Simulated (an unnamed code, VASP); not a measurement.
# BaTe: VASP beside the unnamed code, part 2 of 2

Wanted: the spread between two codes on one cell, functional and k mesh. The cell is taken from a series of VASP runs on this material, whose earlier steps may have relaxed, scaled or displaced it; both programs get it as it stands.

VASP 6.6.1 and the unnamed code.

So far: Starting point; the unnamed code: band structure, PBE0.

## 3. VASP: band structure, PBE0

Level of this step: PBE0; plane waves and PAW (Ba_sv, Te) (VASP).

The same cell, functional, mesh and smearing now go to VASP, with its own data sets and cutoff.

Lines of VASP's logs that name or quote its potential files are left out.

The run reads the wave functions of an earlier VASP run, which isn't shown here.

INCAR

```
SYSTEM = BaTe
PREC = Accurate
ENCUT = 350
EDIFF = 1E-06
NELM = 100
ISMEAR = 0
SIGMA = 0.03
LREAL = .FALSE.
ALGO = Normal
LHFCALC = .TRUE.
AEXX = 0.25
GGA = PE
LASPH = .TRUE.
NBANDS = 14
PRECFOCK = Fast
HFRCUT = -1
LORBIT = 11
LWAVE = .FALSE.
LCHARG = .FALSE.
KPAR = 4
```

POSCAR

```
BaTe
1.0
    0.0000000000      3.4930000000      3.4930000000
    3.4930000000      0.0000000000      3.4930000000
    3.4930000000      3.4930000000      0.0000000000
Ba Te
1 1
Direct
    0.0000000000      0.0000000000      0.0000000000
    0.5000000000      0.5000000000      0.5000000000
```

KPOINTS

```
Automatic mesh
0
Gamma
4 4 4
0 0 0
```

KPOINTS_OPT

```
Line mode
10
Line-mode
Reciprocal
  0.00000000   0.00000000   0.00000000 GAMMA
  0.50000000   0.00000000   0.50000000 X

  0.50000000   0.00000000   0.50000000 X
  0.50000000   0.25000000   0.75000000 W

  0.50000000   0.25000000   0.75000000 W
  0.37500000   0.37500000   0.75000000 K

  0.37500000   0.37500000   0.75000000 K
  0.00000000   0.00000000   0.00000000 GAMMA

  0.00000000   0.00000000   0.00000000 GAMMA
  0.50000000   0.50000000   0.50000000 L

  0.50000000   0.50000000   0.50000000 L
  0.62500000   0.25000000   0.62500000 U

  0.62500000   0.25000000   0.62500000 U
  0.50000000   0.25000000   0.75000000 W

  0.50000000   0.25000000   0.75000000 W
  0.50000000   0.50000000   0.50000000 L

  0.50000000   0.50000000   0.50000000 L
  0.37500000   0.37500000   0.75000000 K

  0.62500000   0.25000000   0.62500000 U
  0.50000000   0.00000000   0.50000000 X
```

The projector-augmented-wave data sets are Ba_sv and Te (PBE family, release 64).

Command:

```bash
$ mpirun -np 4 vasp_std
```

Numbers of over 12 decimals in the logs are rounded to 6 here.

Log:

```text
[banner, memory and clock lines left out]
running    4 mpi-ranks, on    1 nodes
 distrk:  each k-point on    1 cores,    4 groups
 distr:  one band on    1 cores,    1 groups

 POSCAR found type information on POSCAR BaTe
 POSCAR found :  2 types and       2 ions
 LDA part: xc-table for (Slater+PW92), standard interpolation
 found WAVECAR, reading the header
 POSCAR, INCAR and KPOINTS ok, starting setup
 FFT: planning ... GRIDC
 FFT: planning ... GRID_SOFT
 FFT: planning ... GRID
 HFRCUT set to (new)   10.920412
 reading WAVECAR
 the WAVECAR file was read successfully
 initial charge from wavefunction
 entering main loop
       N       E                     dE             d eps       ncg     rms          rms(c)
DAV:   1    -0.103181151188E+02   -0.10318E+02   -0.12700E+00   230   0.704E+00    0.102E+01
DAV:   2    -0.103349387178E+02   -0.16824E-01   -0.42788E-02   280   0.130E+00    0.686E+00
DAV:   3    -0.103336717926E+02    0.12669E-02   -0.16992E-03   278   0.286E-01    0.415E+00
DAV:   4    -0.103331996669E+02    0.47213E-03   -0.69786E-04   260   0.161E-01    0.250E+00
DAV:   5    -0.103331309469E+02    0.68720E-04   -0.24203E-04   284   0.888E-02    0.152E+00
DAV:   6    -0.103331206800E+02    0.10267E-04   -0.47081E-05   304   0.394E-02    0.906E-01
DAV:   7    -0.103331187505E+02    0.19295E-05   -0.75736E-06   268   0.192E-02    0.537E-01
DAV:   8    -0.103331199005E+02   -0.11500E-05   -0.27006E-06   254   0.123E-02    0.317E-01
DAV:   9    -0.103331214702E+02   -0.15697E-05   -0.10153E-06   178   0.794E-03    0.188E-01
DAV:  10    -0.103331226638E+02   -0.11936E-05   -0.61356E-07   130   0.610E-03    0.110E-01
DAV:  11    -0.103331234122E+02   -0.74841E-06   -0.24227E-07   142   0.388E-03
   1 F= -.10333123E+02 E0= -.10333123E+02  d E =-.642586E-20
 Start KPOINTS_OPT (optional k-point list driver)
k-point batch [1-8\100]
       N       E                     dE             ncg
DAV:   1    -0.391864431356E+03   -0.17222E+04      224
DAV:   2    -0.102829498241E+04   -0.63643E+03      290
DAV:   3    -0.109502540559E+04   -0.66730E+02      282
DAV:   4    -0.109651999652E+04   -0.14946E+01      298
DAV:   5    -0.109654734697E+04   -0.27350E-01      308
DAV:   6    -0.109654782541E+04   -0.47845E-03      320
DAV:   7    -0.109654783051E+04   -0.50978E-05      212
DAV:   8    -0.109654783058E+04   -0.71986E-07      160
[...]
k-point batch [97-100\100]
       N       E                     dE             ncg
DAV:   1     0.115118005560E+04   -0.17892E+04      112
DAV:   2     0.869161169060E+03   -0.28202E+03      138
DAV:   3     0.845503053706E+03   -0.23658E+02      156
DAV:   4     0.844964757488E+03   -0.53830E+00      144
DAV:   5     0.844951775938E+03   -0.12982E-01      164
DAV:   6     0.844951575711E+03   -0.20023E-03      152
DAV:   7     0.844951573801E+03   -0.19102E-05      128
DAV:   8     0.844951573778E+03   -0.23159E-07      104
```

Parts of OUTCAR (step 3):

```text
ion  position               nearest neighbor table
   1  0.000  0.000  0.000-   2 3.49   2 3.49   2 3.49   2 3.49   2 3.49   2 3.49
   2  0.500  0.500  0.500-   1 3.49   1 3.49   1 3.49   1 3.49   1 3.49   1 3.49

  LATTYP: Found a face centered cubic cell.
 ALAT       =     6.9860000000

 Subroutine GETGRP returns: Found 48 space group operations
 (whereof 48 operations were pure point group operations)

The static configuration has the point symmetry O_h .

 Found      8 irreducible k-points:

   k-points           NKPTS =      8   k-points in BZ     NKDIM =     64   number of bands    NBANDS=     14

   dimension x,y,z NGX =    30 NGY =   30 NGZ =   30
   dimension x,y,z NGXF=    60 NGYF=   60 NGZF=   60

   ENCUT  =  350.0 eV  25.72 Ry    5.07 a.u.   7.54  7.54  7.54*2*pi/ulx,y,z

   NELECT =      16.0000    total number of electrons

 k-points in reciprocal lattice and weights: Automatic mesh
   0.00000000  0.00000000  0.00000000       0.016
   0.25000000  0.00000000  0.00000000       0.125
   0.50000000  0.00000000  0.00000000       0.062
   0.25000000  0.25000000  0.00000000       0.094
   0.50000000  0.25000000  0.00000000       0.375
  -0.25000000  0.25000000  0.00000000       0.188
   0.50000000  0.50000000  0.00000000       0.047
  -0.25000000  0.50000000  0.25000000       0.094

  exchange ACFDT corr.  =         0.00000000  see jH, gK, PRB 81, 115126

 average (electrostatic) potential at core
       1 -33.0364       2 -85.9777

 E-fermi :   1.6512

 k-point     1 :       0.0000    0.0000    0.0000
  band No.  band energies     occupation
    ...
      4     -11.6083      2.00000
      5      -9.0265      2.00000
      6       1.4630      2.00000
      7       1.4630      2.00000
      8       1.4630      2.00000
      9       5.7798      0.00000
     10       5.9182      0.00000
     11       5.9182      0.00000
     12       5.9182      0.00000
     13       6.5379      0.00000
    ...

 k-point     2 :       0.2500    0.0000    0.0000
  band No.  band energies     occupation
    ...
      4     -11.6140      2.00000
      5      -8.5624      2.00000
      6      -0.0359      2.00000
      7       0.7356      2.00000
      8       0.7356      2.00000
      9       6.0553      0.00000
     10       6.7010      0.00000
     11       6.7010      0.00000
     12       7.8393      0.00000
     13       8.1991      0.00000
    ...

 k-point     3 :       0.5000    0.0000    0.0000
  band No.  band energies     occupation
    ...
      4     -11.6182      2.00000
      5      -8.1302      2.00000
      6      -1.0458      2.00000
      7       0.2087      2.00000
      8       0.2087      2.00000
      9       7.0490      0.00000
     10       7.9408      0.00000
     11       8.1295      0.00000
     12       8.1295      0.00000
     13      10.0201      0.00000
    ...

  energy-cutoff  :      350.00
  volume of cell :       85.24
      direct lattice vectors                 reciprocal lattice vectors
     0.000000000  3.493000000  3.493000000    -0.143143430  0.143143430  0.143143430
     3.493000000  0.000000000  3.493000000     0.143143430 -0.143143430  0.143143430
     3.493000000  3.493000000  0.000000000     0.143143430  0.143143430 -0.143143430

 POSITION                                       TOTAL-FORCE (eV/Angst)
 -----------------------------------------------------------------------------------
      0.00000      0.00000      0.00000         0.000000      0.000000     -0.000000
      3.49300      3.49300      3.49300        -0.000000     -0.000000      0.000000
 -----------------------------------------------------------------------------------
    total drift:                                0.000000      0.000000     -0.000000

  FREE ENERGIE OF THE ION-ELECTRON SYSTEM (eV)
  ---------------------------------------------------
  free  energy   TOTEN  =       -10.3331234122 eV

  energy  without entropy=      -10.3331234122  energy(sigma->0) =      -10.33312341

 total charge
# of ion       s       p       d       tot
------------------------------------------
    1        2.006   5.616   0.237   7.858
    2        1.301   2.304   0.003   3.608
--------------------------------------------------
tot          3.307   7.920   0.240  11.466

[... 3 further parts left out ...]
```

The k-mesh is coarse for unscreened exact exchange, which converges slowly with it. Harder data sets than Ba_sv exist (the GW ones), and pressures, volumes and forces can shift noticeably with them.

## 4. Differences

Known differences besides the potentials themselves: exact exchange at q = 0 is treated differently, which shows on coarse meshes; VASP keeps PBE cores, the unnamed code makes them for the functional; the data sets hold 26 valence electrons in the unnamed code (default PAW (the set named soft_2) files) and 16 in VASP; the cutoff is 420 eV in the unnamed code and 350 eV in VASP; VASP takes a coarser grid for exact exchange (PRECFOCK = Fast). Total energies have different zeros and are not compared.

The two programs side by side:

| quantity | unnamed code | VASP | difference |
| --- | --- | --- | --- |
| gap over the path points (eV) | 2.931 | 2.878 | +0.053 |

Levels at points of the path, from each program's valence-band top (eV; 3 filled, then empty):

```csv
k (reciprocal lattice),unnamed code,VASP
0.000 0.000 0.000,0.00 0.00 0.00 4.45 4.51 4.51,0.00 0.00 0.00 4.32 4.46 4.46
0.500 0.000 0.500,-1.27 -0.42 -0.42 2.93 6.14 6.30,-1.32 -0.45 -0.45 2.88 6.07 6.21
0.500 0.222 0.722,-1.35 -1.08 -0.96 4.69 5.43 6.48,-1.40 -1.14 -1.00 4.68 5.43 6.43
0.403 0.347 0.750,-1.36 -1.16 -0.83 4.11 6.43 6.89,-1.41 -1.22 -0.88 4.08 6.43 6.84
0.125 0.125 0.250,-1.15 -0.61 -0.27 4.58 4.83 5.10,-1.19 -0.65 -0.29 4.56 4.79 5.01
0.278 0.278 0.278,-1.65 -0.79 -0.79 4.69 5.44 5.44,-1.69 -0.83 -0.83 4.67 5.41 5.41
0.556 0.389 0.556,-2.16 -1.14 -1.10 5.22 6.07 6.65,-2.22 -1.20 -1.16 5.21 6.06 6.62
0.583 0.250 0.667,-1.37 -1.16 -0.85 4.18 6.23 6.83,-1.42 -1.21 -0.90 4.15 6.24 6.78
0.500 0.306 0.694,-1.55 -1.04 -1.01 5.09 5.15 6.78,-1.60 -1.09 -1.06 5.08 5.14 6.74
0.486 0.486 0.528,-2.43 -1.19 -1.19 5.54 6.48 6.72,-2.49 -1.25 -1.25 5.56 6.43 6.66
```

Among the levels compared at these points, filled levels agree within 60 meV and empty ones within 130 meV.

## 5. Outcome

| Item | Value |
| --- | --- |
| difference in gap over the path points (band structure, PBE0) | 0.053 eV |

What this shows: The difference in gap over the path points is 0.053 eV (band structure, PBE0), within the 0.08 eV picked in this series as the mark of a large difference. How closely two codes agree says nothing of how well the functional describes the real material.

[Lines on the potential files, build, host, timing and source positions are cut from VASP's logs without a mark.]

[Logs are printed without paths, hosts, clocks, repeated set-up lines and the standing remarks that a program may print on its own settings, such as how far it seeks lower states.]

[Hosts, paths, dates, database ids (printed as entryN), source tags and the programs' standing remarks are cut or masked in the printed files.]
